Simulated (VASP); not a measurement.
# Na2SO4 (Fddd) in VASP: electric field gradients with PBEsol

Aim: the electric field gradients of Na2SO4 with PBEsol.

Everything below comes from runs of VASP 6.6.1. Logs are shortened: lines on timing, memory, paths and dates and some standing lists are left out, and cuts for length are marked.

### Step 1. The cell of the first run

Symmetry: Fddd, No. 70, orthorhombic system. The conventional cell has a = 5.868 Å, b = 9.829 Å, c = 12.302 Å, α = 90.00°, β = 90.00°, γ = 90.00°. Within 2.0 Å of S (site symmetry 222) lie 4 O at 1.50 Å. Na (site symmetry 2) has 6 O at 2.33 to 2.52 Å and 1 S at 3.09 Å and 2 Na at 3.20 Å within 3.2 Å. Within 2.0 Å of O (site symmetry 1) lie 1 S at 1.50 Å.

### Step 2. Electric field gradients, PBEsol

Contents of INCAR:

```
  PREC = Accurate
  ENCUT = 520
  EDIFF = 1E-8
  ISMEAR = 0
  SIGMA = 0.01
  LREAL = False
  LASPH = True
  NELM = 100
  ALGO = Normal
  ISIF = 2
  LWAVE = False
  LCHARG = False
  GGA = PS
  LEFG = True
  NBANDS = 57
```

Contents of KPOINTS:

```
regular mesh
0
Gamma
  4 4 4
```

Contents of POSCAR:

```
Na2SO4
1.0
    0.0000000000      4.9145000000      6.1510000000
    2.9340000000      0.0000000000      6.1510000000
    2.9340000000      4.9145000000      0.0000000000
S Na O
2 4 8
Direct
    0.5000000000      0.5000000000      0.5000000000
    0.7500000000      0.7500000000      0.7500000000
    0.1852641192      0.8147358808      0.1852641192
    0.8147358808      0.1852641192      0.8147358808
    0.0647358808      0.4352641192      0.0647358808
    0.4352641192      0.0647358808      0.4352641192
    0.4881817533      0.3745534692      0.3316070771
    0.8056577005      0.3316070771      0.3745534692
    0.3316070771      0.8056577005      0.4881817533
    0.3745534692      0.4881817533      0.8056577005
    0.7618182467      0.8754465308      0.9183929229
    0.4443422995      0.9183929229      0.8754465308
    0.9183929229      0.4443422995      0.7618182467
    0.8754465308      0.7618182467      0.4443422995
```

Potentials or basis: VASP PAW PBE potentials, release 64 (S, Na_pv, O).

Started as:

```console
cat potpaw_PBE.64/S/POTCAR potpaw_PBE.64/Na_pv/POTCAR potpaw_PBE.64/O/POTCAR > POTCAR
mpirun -np 1 vasp_std > vasp.out
```

OUTCAR:

```text
PREC = Accurate
   ENCUT = 520
   EDIFF = 1E-8
   ISMEAR = 0
   LREAL = False
   LASPH = True
   NELM = 100
   ISIF = 2
   GGA = PS

 ion  position               nearest neighbor table
   1  0.500  0.500  0.500-   7 1.50  10 1.50   9 1.50   8 1.50
   2  0.750  0.750  0.750-  11 1.50  14 1.50  13 1.50  12 1.50
   3  0.185  0.815  0.185-  12 2.33  14 2.33
   4  0.815  0.185  0.815-  13 2.33  11 2.33
   5  0.065  0.435  0.065-   8 2.33  10 2.33
   6  0.435  0.065  0.435-   9 2.33   7 2.33
   7  0.488  0.375  0.332-   1 1.50   6 2.33
   8  0.806  0.332  0.375-   1 1.50   5 2.33
   9  0.332  0.806  0.488-   1 1.50   6 2.33
  10  0.375  0.488  0.806-   1 1.50   5 2.33
  11  0.762  0.875  0.918-   2 1.50   4 2.33
  12  0.444  0.918  0.875-   2 1.50   3 2.33
  13  0.918  0.444  0.762-   2 1.50   4 2.33
  14  0.875  0.762  0.444-   2 1.50   3 2.33

  LATTYP: Found a face centered orthorhombic cell.
 ALAT       =     5.8680000000
 B/A-ratio  =     1.6750170416
 C/A-ratio  =     2.0964553511

  Lattice vectors:

 A1 = (   0.0000000000,   4.9145000000,   6.1510000000)
 A2 = (   2.9340000000,   0.0000000000,   6.1510000000)
 A3 = (   2.9340000000,   4.9145000000,   0.0000000000)

Analysis of symmetry for initial positions (statically):
=====================================================================
 Subroutine PRICEL returns:
 Original cell was already a primitive cell.

 Routine SETGRP: Setting up the symmetry group for a
 face centered orthorhombic supercell.

 Subroutine GETGRP returns: Found  8 space group operations
 (whereof  4 operations were pure point group operations)
 out of a pool of  8 trial point group operations.

The static configuration has the point symmetry D_2 .
 The point group associated with its full space group is D_2h.

Analysis of symmetry for dynamics (positions and initial velocities):
=====================================================================
 Subroutine PRICEL returns:
 Original cell was already a primitive cell.

 Routine SETGRP: Setting up the symmetry group for a
 face centered orthorhombic supercell.

 Subroutine GETGRP returns: Found  8 space group operations
 (whereof  4 operations were pure point group operations)
 out of a pool of  8 trial point group operations.

The dynamic configuration has the point symmetry D_2 .
 The point group associated with its full space group is D_2h.

 Subroutine INISYM returns: Found  8 space group operations
 (whereof  4 operations are pure point group operations),
 and found     1 'primitive' translations

----------------------------------------------------------------------------------------

                                     Primitive cell

  volume of cell :     177.3843

  direct lattice vectors                    reciprocal lattice vectors
     0.000000000  4.914500000  6.151000000    -0.170415815  0.101739750  0.081287596
     2.934000000  0.000000000  6.151000000     0.170415815 -0.101739750  0.081287596
     2.934000000  4.914500000  0.000000000     0.170415815  0.101739750 -0.081287596

  length of vectors
     7.873189395  6.814921643  5.723693410     0.214476571  0.214476571  0.214476571

  position of ions in fractional coordinates (direct lattice)
     0.500000000  0.500000000  0.500000000
     0.750000000  0.750000000  0.750000000
     0.185264119  0.814735881  0.185264119
     0.814735881  0.185264119  0.814735881
     0.064735881  0.435264119  0.064735881
     0.435264119  0.064735881  0.435264119
     0.488181753  0.374553469  0.331607077
     0.805657700  0.331607077  0.374553469
     0.331607077  0.805657700  0.488181753
     0.374553469  0.488181753  0.805657700
     0.761818247  0.875446531  0.918392923
     0.444342300  0.918392923  0.875446531
[... 112 lines left out ...]
   IVDW    =     0    specifies the selected vdW correction
   LEPSILON=     F    determine dielectric tensor
   LRPA    =     F    only Hartree local field effects (RPA)
 non-spin polarized calculation
 Gauss-broadening in eV      SIGMA  =   0.01
  energy-cutoff  :      520.00
  volume of cell :      177.38
 maximum number of plane-waves:      4798
 NGX is ok and might be reduce to    60
   NGX = 29   NGY = 25   NGZ = 21

 number of electron      87.9999999 magnetization

 Free energy of the ion-electron system (eV)
  ---------------------------------------------------
  ext. energy  EPLUGINS =         0.00000000
  ---------------------------------------------------
  free energy    TOTEN  =       -82.19946201 eV

  energy without entropy =      -82.19946201  energy(sigma->0) =      -82.19946201

 E-fermi :   0.6819     XC(G=0):  -9.3684

 val. band max:        0.6201189139   @ k =   0.2500   0.0000   0.2500
 cond. band min:       5.6882476267   @ k =   0.0000   0.0000   0.0000
 fundamental gap:      5.0681287128
 Fermi energy:         0.6819284346

 k-point     1 :       0.0000    0.0000    0.0000
  band No.  band energies     occupation
      1     -22.0213      2.00000
      2     -21.9014      2.00000
      3     -20.1168      2.00000
      4     -20.1019      2.00000
      5     -20.0822      2.00000
      6     -20.0651      2.00000
[... 1051 lines left out ...]
     55      10.3153      0.00000
     56      10.3153      0.00000
 [bands above 56 left out]

------------------------ aborting loop because EDIFF is reached ----------------------------------------

  FORCE on cell =-STRESS in cart. coord.  units (eV):
  Direction    XX          YY          ZZ          XY          YZ          ZX
  --------------------------------------------------------------------------------------
  -------------------------------------------------------------------------------------
  Total       -1.1373226     -1.6738792     -1.0357010      0.0000000      0.0000000      0.0000000
  in kB      -10.2725690    -15.1188770     -9.3546988      0.0000000      0.0000000      0.0000000
  external PRESSURE =     -11.5820483 kB  Pullay stress =       0.0000000 kB

 VOLUME and BASIS-vectors are now :
 -----------------------------------------------------------------------------
  energy-cutoff  :      520.00
  volume of cell :      177.38
      direct lattice vectors                 reciprocal lattice vectors
     0.000000000  4.914500000  6.151000000    -0.170415815  0.101739750  0.081287596
     2.934000000  0.000000000  6.151000000     0.170415815 -0.101739750  0.081287596
     2.934000000  4.914500000  0.000000000     0.170415815  0.101739750 -0.081287596

 POSITION                                       TOTAL-FORCE (eV/Angst)
 -----------------------------------------------------------------------------------
      2.93400      4.91450      6.15100         0.000000     -0.000000      0.000000
      4.40100      7.37175      9.22650        -0.000000     -0.000000      0.000000
      2.93400      1.82096      6.15100         0.000000      0.002856      0.000000
      2.93400      8.00804      6.15100         0.000000     -0.002856      0.000000
      1.46700      0.63629      3.07550         0.000000     -0.002856      0.000000
      1.46700      4.27821      3.07550         0.000000      0.002856      0.000000
      2.07188      4.02885      5.30668         0.186905      0.216035      0.193183
      2.07188      5.80015      6.99532         0.186905     -0.216035     -0.193183
      3.79612      4.02885      6.99532        -0.186905      0.216035     -0.193183
      3.79612      5.80015      5.30668        -0.186905     -0.216035      0.193183
      5.26312      8.25740     10.07082        -0.186905     -0.216035     -0.193183
      5.26312      6.48610      8.38218        -0.186905      0.216035      0.193183
      3.53888      8.25740      8.38218         0.186905     -0.216035      0.193183
      3.53888      6.48610     10.07082         0.186905      0.216035     -0.193183
 -----------------------------------------------------------------------------------
    total drift:                               -0.000000     -0.000000     -0.000000

  FREE ENERGIE OF THE ION-ELECTRON SYSTEM (eV)
  ---------------------------------------------------
  free  energy   TOTEN  =       -82.1994620141 eV

  energy  without entropy=      -82.1994620141  energy(sigma->0) =      -82.19946201

 Electric field gradients (V/A^2)
---------------------------------------------------------------------
 ion       V_xx      V_yy      V_zz      V_xy      V_xz      V_yz
---------------------------------------------------------------------
   1      -2.310    -1.044     3.354     0.000    -0.000    -0.000
   2      -2.310    -1.044     3.354     0.000    -0.000    -0.000
   3       2.782     9.135   -11.917     0.001    -0.398    -0.000
   4       2.782     9.135   -11.917     0.001     0.402    -0.000
   5       2.782     9.135   -11.917     0.001    -0.398    -0.000
   6       2.782     9.135   -11.917     0.001     0.402    -0.000
   7      -1.199     5.746    -4.547    75.740    59.576    64.237
   8      -1.198     5.746    -4.548   -75.739   -59.577    64.237
   9      -1.197     5.746    -4.549   -75.740    59.576   -64.235
  10      -1.198     5.745    -4.548    75.738   -59.578   -64.235
  11      -1.199     5.746    -4.547    75.740    59.576    64.237
  12      -1.198     5.746    -4.548   -75.739   -59.577    64.237
  13      -1.197     5.746    -4.549   -75.740    59.576   -64.235
  14      -1.198     5.745    -4.548    75.738   -59.578   -64.235
---------------------------------------------------------------------

 Electric field gradients after diagonalization (V/A^2)
 (convention: |V_zz| > |V_xx| > |V_yy|)
----------------------------------------------------------------------
 ion       V_xx      V_yy      V_zz     asymmetry (V_yy - V_xx)/ V_zz
----------------------------------------------------------------------
   1      -2.310    -1.044     3.354       0.377
   2      -2.310    -1.044     3.354       0.377
   3       9.135     2.793   -11.928       0.532
   4       9.135     2.793   -11.928       0.532
   5       9.135     2.793   -11.928       0.532
   6       9.135     2.793   -11.928       0.532
   7     -73.636   -59.997   133.633       0.102
   8     -73.635   -59.998   133.633       0.102
   9     -73.635   -59.997   133.632       0.102
  10     -73.633   -59.998   133.631       0.102
  11     -73.636   -59.997   133.633       0.102
  12     -73.635   -59.998   133.633       0.102
  13     -73.635   -59.997   133.632       0.102
  14     -73.633   -59.998   133.631       0.102
----------------------------------------------------------------------

           NMR quadrupolar parameters

 Cq : quadrupolar parameter    Cq=e*Q*V_zz/h
 eta: asymmetry parameters     (V_yy - V_xx)/ V_zz
 Q  : nuclear electric quadrupole moment in mb (millibarn)
----------------------------------------------------------------------
 ion       Cq(MHz)       eta       Q (mb)
----------------------------------------------------------------------
   1       0.008       0.377       1.000
   2       0.008       0.377       1.000
   3      -0.029       0.532       1.000
   4      -0.029       0.532       1.000
   5      -0.029       0.532       1.000
   6      -0.029       0.532       1.000
   7       0.323       0.102       1.000
   8       0.323       0.102       1.000
   9       0.323       0.102       1.000
  10       0.323       0.102       1.000
  11       0.323       0.102       1.000
  12       0.323       0.102       1.000
  13       0.323       0.102       1.000
  14       0.323       0.102       1.000
----------------------------------------------------------------------
```

It took 10 min on 1 thread of AMD EPYC 7R43 (Zen 3), shared host; peak memory 0.42 GiB.

Results:

```
Free energy                             : -82.1995 eV
Pressure                                : -1.2 GPa
Largest force                           : 0.345 eV/Å
Band gap on the k mesh                  : 5.07 eV (least direct gap 5.08 eV)
Largest electric field gradient by atom : S +3.4; Na -11.9; O +133.6 V/Å²
```

Forces in eV/Å, atoms in the order of the input:
```
S    0.000  0.000  0.000
S    0.000  0.000  0.000
Na   0.000  0.003  0.000
Na   0.000 -0.003  0.000
Na   0.000 -0.003  0.000
Na   0.000  0.003  0.000
O    0.187  0.216  0.193
O    0.187 -0.216 -0.193
O   -0.187  0.216 -0.193
O   -0.187 -0.216  0.193
O   -0.187 -0.216 -0.193
O   -0.187  0.216  0.193
O    0.187 -0.216  0.193
O    0.187  0.216 -0.193
```

Electric field gradients, principal values (V/Å²):
```csv
atom,least,middle,greatest (by size)
1 S,-1.044,-2.310,3.354
2 S,-1.044,-2.310,3.354
3 Na,2.793,9.135,-11.928
4 Na,2.793,9.135,-11.928
5 Na,2.793,9.135,-11.928
6 Na,2.793,9.135,-11.928
7 O,-59.997,-73.636,133.633
8 O,-59.998,-73.635,133.633
9 O,-59.997,-73.635,133.632
10 O,-59.998,-73.633,133.631
11 O,-59.997,-73.636,133.633
12 O,-59.998,-73.635,133.633
13 O,-59.997,-73.635,133.632
14 O,-59.998,-73.633,133.631
```

Caveat: without QUAD_EFG the Cq values of the log hold for a quadrupole moment of 1 mb, not for the nuclei; the PAW data sets were made with another functional, which shifts forces and pressure a little. A k mesh can miss the band edges.
